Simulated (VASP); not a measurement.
# GaNi (Pm-3m) in VASP: a series of runs

The runs below take GaNi through single point, with PBEsol.

All numbers are computed with VASP 6.6.1; they aren't measurements. Logs are shortened: lines on timing, memory, paths and dates and some standing lists are left out, and cuts for length are marked.

**1. The cell of the first run**

Symmetry: Pm-3m, No. 221, cubic system. Conventional cell: a = 2.873 Å, b = 2.873 Å, c = 2.873 Å, α = 90.00°, β = 90.00°, γ = 90.00°. Ga (site symmetry m-3m) has 8 Ni at 2.49 Å and 6 Ga at 2.87 Å within 3.3 Å. Ni (site symmetry m-3m) has 8 Ga at 2.49 Å and 6 Ni at 2.87 Å within 3.3 Å.

**2. Single point, PBEsol**

Input file INCAR:

```
  PREC = Accurate
  ENCUT = 520
  EDIFF = 1E-7
  ISMEAR = 0
  SIGMA = 0.1
  LREAL = False
  LASPH = True
  NELM = 80
  ALGO = Fast
  ISIF = 2
  LWAVE = False
  LCHARG = False
  GGA = PS
  NBANDS = 18
```

Input file KPOINTS:

```
regular mesh
0
Gamma
  14 14 14
```

Input file POSCAR:

```
GaNi
1.0
    2.8728434969      0.0000000000      0.0000000000
    0.0000000000      2.8728434969      0.0000000000
    0.0000000000      0.0000000000      2.8728434969
Ga Ni
1 1
Direct
    0.0000000000      0.0000000000      0.0000000000
    0.5000000000      0.5000000000      0.5000000000
```

Potentials or basis: VASP PAW PBE potentials, release 64 (Ga_d, Ni).

Command:

```bash
> cat potpaw_PBE.64/Ga_d/POTCAR potpaw_PBE.64/Ni/POTCAR > POTCAR
> mpirun -np 1 vasp_std > vasp.out
```

OUTCAR:

```text
PREC = Accurate
   ENCUT = 520
   EDIFF = 1E-7
   ISMEAR = 0
   LREAL = False
   LASPH = True
   NELM = 80
   ISIF = 2
   GGA = PS

 ion  position               nearest neighbor table
   1  0.000  0.000  0.000-   2 2.49   2 2.49   2 2.49   2 2.49   2 2.49   2 2.49   2 2.49   2 2.49

   2  0.500  0.500  0.500-   1 2.49   1 2.49   1 2.49   1 2.49   1 2.49   1 2.49   1 2.49   1 2.49

  LATTYP: Found a simple cubic cell.
 ALAT       =     2.8728434969

  Lattice vectors:

 A1 = (   2.8728434969,   0.0000000000,   0.0000000000)
 A2 = (   0.0000000000,   2.8728434969,   0.0000000000)
 A3 = (   0.0000000000,   0.0000000000,   2.8728434969)

Analysis of symmetry for initial positions (statically):
=====================================================================
 Subroutine PRICEL returns:
 Original cell was already a primitive cell.

 Routine SETGRP: Setting up the symmetry group for a
 simple cubic supercell.

 Subroutine GETGRP returns: Found 48 space group operations
 (whereof 48 operations were pure point group operations)
 out of a pool of 48 trial point group operations.

The static configuration has the point symmetry O_h .

Analysis of symmetry for dynamics (positions and initial velocities):
=====================================================================
 Subroutine PRICEL returns:
 Original cell was already a primitive cell.

 Routine SETGRP: Setting up the symmetry group for a
 simple cubic supercell.

 Subroutine GETGRP returns: Found 48 space group operations
 (whereof 48 operations were pure point group operations)
 out of a pool of 48 trial point group operations.

The dynamic configuration has the point symmetry O_h .

 Subroutine INISYM returns: Found 48 space group operations
 (whereof 48 operations are pure point group operations),
 and found     1 'primitive' translations

----------------------------------------------------------------------------------------

                                     Primitive cell

  volume of cell :      23.7102

  direct lattice vectors                    reciprocal lattice vectors
     2.872843497  0.000000000  0.000000000     0.348087183  0.000000000  0.000000000
     0.000000000  2.872843497  0.000000000     0.000000000  0.348087183  0.000000000
     0.000000000  0.000000000  2.872843497     0.000000000  0.000000000  0.348087183

[... 75 lines left out ...]
   ISTART =      0    job   : 0-new  1-cont  2-samecut
   ICHARG =      2    charge: 1-file 2-atom 10-const
   ISPIN  =      1    spin polarized calculation?
   LNONCOLLINEAR =      F non collinear calculations
   LSORBIT =      F    spin-orbit coupling
   LASPH  =      T    aspherical Exc in radial PAW
   ENCUT  =  520.0 eV  38.22 Ry    6.18 a.u.   5.34  5.34  5.34*2*pi/ulx,y,z
   NELM   =     80;   NELMIN=  2; NELMDL= -5     # of ELM steps
   EDIFF  = 0.1E-06   stopping-criterion for ELM
   LREAL  =      F    real-space projection
   EDIFFG = 0.1E-05   stopping-criterion for IOM
   NSW    =      0    number of steps for IOM
   IBRION =     -1    ionic relax: 0-MD 1-quasi-New 2-CG
   NFREE  =      0    steps in history (QN), initial steepest desc. (CG)
   ISIF   =      2    stress and relaxation
   ISYM   =      2    0-nonsym 1-usesym 2-fastsym
   POTIM  = 0.5000    time-step for ionic-motion
   TEBEG  =    0.0;   TEEND  =   0.0 temperature during run
   PSTRESS=    0.0 pullay stress
   NELECT =      23.0000    total number of electrons
   NUPDOWN=      -1.0000    fix difference up-down
   EMIN   =  10.00;   EMAX   =-10.00  energy-range for DOS
   EFERMI =   0.00;   METHOD = LEGACY
   ISMEAR =     0;   SIGMA  =   0.10  broadening in eV -4-tet -1-fermi 0-gaus
   EFERMI_NEDOS =   21; number of points for ismear=-14 and -15
   IALGO  =     68    algorithm
   IMIX   =      4    mixing-type and parameters
     AMIX     =   0.40;   BMIX     =  1.00
     AMIX_MAG =   1.60;   BMIX_MAG =  1.00
  volume/ion in A,a.u.               =      11.86        80.00
  Fermi-wavevector in a.u.,A,eV,Ry     =   1.620586  3.062464 35.732977  2.626300
  Thomas-Fermi vector in A             =   2.714501
   LORBIT       =      0    0 simple, 1 ext, 2 COOP (PROOUT), +10 PAW based schemes
   GGA     = PS    functional components
   LHFCALC =     F    Hartree Fock is set to
   AEXX    =    0.0000 exact exchange contribution
   IVDW    =     0    specifies the selected vdW correction
   LEPSILON=     F    determine dielectric tensor
   LRPA    =     F    only Hartree local field effects (RPA)
 non-spin polarized calculation
 RMM-DIIS sequential band-by-band and
 Gauss-broadening in eV      SIGMA  =   0.10
  energy-cutoff  :      520.00
  volume of cell :       23.71
 maximum number of plane-waves:       657
 NGX is ok and might be reduce to    24
   NGX = 11   NGY = 11   NGZ = 11

 number of electron      23.0000031 magnetization

 Free energy of the ion-electron system (eV)
  ---------------------------------------------------
  ext. energy  EPLUGINS =         0.00000000
  ---------------------------------------------------
  free energy    TOTEN  =       -10.33106124 eV

  energy without entropy =      -10.32670979  energy(sigma->0) =      -10.32888551

 E-fermi :   9.5142     XC(G=0): -13.3224

 val. band max:        9.4495496680   @ k =   0.4286   0.4286   0.2143
 cond. band min:       9.5249891032   @ k =   0.4286   0.4286   0.3571
 fundamental gap:      0.0754394352
 Fermi energy:         9.5141640165

 k-point     1 :       0.0000    0.0000    0.0000
  band No.  band energies     occupation
      1      -5.7576      2.00000
      2      -5.7576      2.00000
      3      -5.4054      2.00000
      4      -5.4054      2.00000
      5      -5.4054      2.00000
      6      -2.8475      2.00000
[... 481 lines left out ...]
      5      -5.4377      2.00000
      6       0.3286      2.00000
[... 10 lines left out ...]
     17      24.9075      0.00000
     18      25.9620      0.00000

 [... further k-points ...]
[... 5 lines left out ...]
  --------------------------------------------------------------------------------------
  -------------------------------------------------------------------------------------
  Total        0.0495577      0.0495577      0.0495577      0.0000000      0.0000000     -0.0000000
  in kB        3.3487722      3.3487722      3.3487722      0.0000000      0.0000000     -0.0000000
  external PRESSURE =       3.3487722 kB  Pullay stress =       0.0000000 kB

 VOLUME and BASIS-vectors are now :
 -----------------------------------------------------------------------------
  energy-cutoff  :      520.00
  volume of cell :       23.71
      direct lattice vectors                 reciprocal lattice vectors
     2.872843497  0.000000000  0.000000000     0.348087183  0.000000000  0.000000000
     0.000000000  2.872843497  0.000000000     0.000000000  0.348087183  0.000000000
     0.000000000  0.000000000  2.872843497     0.000000000  0.000000000  0.348087183

 POSITION                                       TOTAL-FORCE (eV/Angst)
 -----------------------------------------------------------------------------------
      0.00000      0.00000      0.00000         0.000000      0.000000      0.000000
      1.43642      1.43642      1.43642         0.000000      0.000000      0.000000
 -----------------------------------------------------------------------------------
    total drift:                                0.000000      0.000000     -0.000000

  FREE ENERGIE OF THE ION-ELECTRON SYSTEM (eV)
  ---------------------------------------------------
  free  energy   TOTEN  =       -10.3310612358 eV

  energy  without entropy=      -10.3267097933  energy(sigma->0) =      -10.32888551
```

OSZICAR:

```text
N       E                     dE             d eps       ncg     rms          rms(c)
DAV:   1     0.933299562844E+02    0.93330E+02   -0.11491E+04  5002   0.230E+03
DAV:   2    -0.616300844961E+01   -0.99493E+02   -0.96026E+02  4398   0.312E+02
DAV:   3    -0.113525912392E+02   -0.51896E+01   -0.51330E+01  4704   0.734E+01
DAV:   4    -0.114166107450E+02   -0.64020E-01   -0.63987E-01  5198   0.808E+00
DAV:   5    -0.114182394455E+02   -0.16287E-02   -0.16286E-02  5152   0.116E+00    0.102E+01
RMM:   6    -0.122613430203E+02   -0.84310E+00   -0.97813E+00  5463   0.318E+01    0.123E+01
RMM:   7    -0.103532763642E+02    0.19081E+01   -0.26820E+00  5491   0.173E+01    0.154E+00
RMM:   8    -0.103341326852E+02    0.19144E-01   -0.15735E-01  5710   0.413E+00    0.591E-01
RMM:   9    -0.103304827872E+02    0.36499E-02   -0.29759E-02  6220   0.150E+00    0.188E-01
RMM:  10    -0.103309406986E+02   -0.45791E-03   -0.51183E-03  6346   0.631E-01    0.123E-01
RMM:  11    -0.103310904785E+02   -0.14978E-03   -0.15021E-03  6313   0.331E-01    0.896E-02
RMM:  12    -0.103310505120E+02    0.39966E-04   -0.33682E-04  6482   0.167E-01    0.134E-02
RMM:  13    -0.103310598374E+02   -0.93254E-05   -0.10108E-04  7079   0.622E-02    0.108E-02
RMM:  14    -0.103310604819E+02   -0.64452E-06   -0.14030E-05  6738   0.266E-02    0.970E-03
RMM:  15    -0.103310607504E+02   -0.26846E-06   -0.43778E-06  6362   0.146E-02    0.757E-03
RMM:  16    -0.103310611027E+02   -0.35238E-06   -0.14066E-06  5471   0.835E-03    0.345E-03
RMM:  17    -0.103310612712E+02   -0.16850E-06   -0.59168E-07  5063   0.592E-03    0.239E-03
RMM:  18    -0.103310612358E+02    0.35432E-07   -0.16361E-07  3888   0.400E-03
   1 F= -.10331061E+02 E0= -.10328886E+02  d E =-.435144E-02
```

It took 21 s on 1 thread of Intel Xeon 6975P-C (Granite Rapids), shared host; peak memory 0.17 GiB.

Results:

```yaml
Free_energy: -10.3311 eV
Pressure: 0.3 GPa
Band_gap_on_the_k_mesh: zero (an odd number of electrons rules out a gap without spin polarisation)
```

Levels at points of the mesh, in eV from the Fermi level:
```tsv
k point	band 9	band 10	band 11	band 12	band 13	band 14	band 15	band 16
(0.00, 0.00, 0.00)	-1.45	-1.45	-1.45	4.94	4.94	4.94	10.66	10.66
(0.50, 0.00, 0.00)	-2.31	-2.31	-1.45	-0.65	10.30	10.30	11.66	12.19
(0.50, 0.50, 0.00)	-2.92	-1.87	-1.87	-0.98	1.50	2.35	11.52	15.02
(0.50, 0.50, 0.50)	-0.95	-0.95	0.58	3.47	3.47	3.47	4.12	4.12
```

Caveat: the PAW data sets were made with another functional, which shifts forces and pressure a little. Spin polarisation is off, so any magnetic state and its effect on volume and gap are missing.

**3. Single point, PBEsol, collinear spin, ferromagnetic start**

This run uses another cell than the first one, of 12.02 Å³/atom.

Input file INCAR:

```
  PREC = Accurate
  ENCUT = 520
  EDIFF = 1E-7
  ISMEAR = 0
  SIGMA = 0.1
  LREAL = F
  LASPH = T
  NELM = 150
  ALGO = Fast
  ISIF = 2
  LWAVE = F
  LCHARG = F
  ISPIN = 2
  MAGMOM = 0 2
  LORBIT = 11
  LMAXMIX = 4
  GGA = PS
  NBANDS = 22
```

Input file KPOINTS:

```
regular mesh
0
Gamma
  6 6 6
```

Input file POSCAR:

```
GaNi
1.0
    2.8860000000      0.0000000000      0.0000000000
    0.0000000000      2.8860000000      0.0000000000
    0.0000000000      0.0000000000      2.8860000000
Ga Ni
1 1
Direct
    0.0000000000      0.0000000000      0.0000000000
    0.5000000000      0.5000000000      0.5000000000
```

Potentials or basis: VASP PAW PBE potentials, release 64 (Ga_d, Ni).

Command:

```bash
> cat potpaw_PBE.64/Ga_d/POTCAR potpaw_PBE.64/Ni/POTCAR > POTCAR
> mpirun -np 1 vasp_std > vasp.out
```

It took 13 s on 1 thread of Intel Xeon 6975P-C (Granite Rapids), shared host; peak memory 0.15 GiB.

The run converged. Its results:

- Free energy: -10.3054 eV
- Pressure: -1.7 GPa
- Net moment: 0.00 μB per cell
- Valence electrons inside the program's atomic spheres: Ga 11.75; Ni 9.41

Levels at points of the mesh, in eV from the Fermi level:
Spin up:
| k point | band 8 | band 9 | band 10 | band 11 | band 12 | band 13 | band 14 | band 15 |
| --- | --- | --- | --- | --- | --- | --- | --- | --- |
| (0.00, 0.00, 0.00) | -2.87 | -1.38 | -1.38 | -1.38 | 4.98 | 4.98 | 4.98 | 10.65 |
| (0.50, 0.00, 0.00) | -2.68 | -2.22 | -2.22 | -1.38 | -0.60 | 10.26 | 10.26 | 11.68 |
| (0.50, 0.50, 0.00) | -3.25 | -2.82 | -1.79 | -1.79 | -0.93 | 1.50 | 2.37 | 11.47 |
| (0.50, 0.50, 0.50) | -4.22 | -0.90 | -0.90 | 0.59 | 3.53 | 3.53 | 3.53 | 4.14 |
Spin down:
| k point | band 7 | band 8 | band 9 | band 10 | band 11 | band 12 | band 13 | band 14 | band 15 | band 16 |
| --- | --- | --- | --- | --- | --- | --- | --- | --- | --- | --- |
| (0.00, 0.00, 0.00) | -2.87 | -2.87 | -1.39 | -1.39 | -1.39 | 4.98 | 4.98 | 4.98 | 10.65 | 10.65 |
| (0.50, 0.00, 0.00) | -7.02 | -2.68 | -2.22 | -2.22 | -1.38 | -0.60 | 10.26 | 10.26 | 11.68 | 12.16 |
| (0.50, 0.50, 0.00) | -3.25 | -3.25 | -2.82 | -1.79 | -1.79 | -0.93 | 1.50 | 2.37 | 11.47 | 15.00 |
| (0.50, 0.50, 0.50) | -4.22 | -4.22 | -0.90 | -0.90 | 0.59 | 3.53 | 3.53 | 3.53 | 4.14 | 4.14 |

Caveat: the k points lie up to 0.36 Å⁻¹ apart, too coarse for converged energies and pressures of a metal; the PAW data sets were made with another functional, which shifts forces and pressure a little.
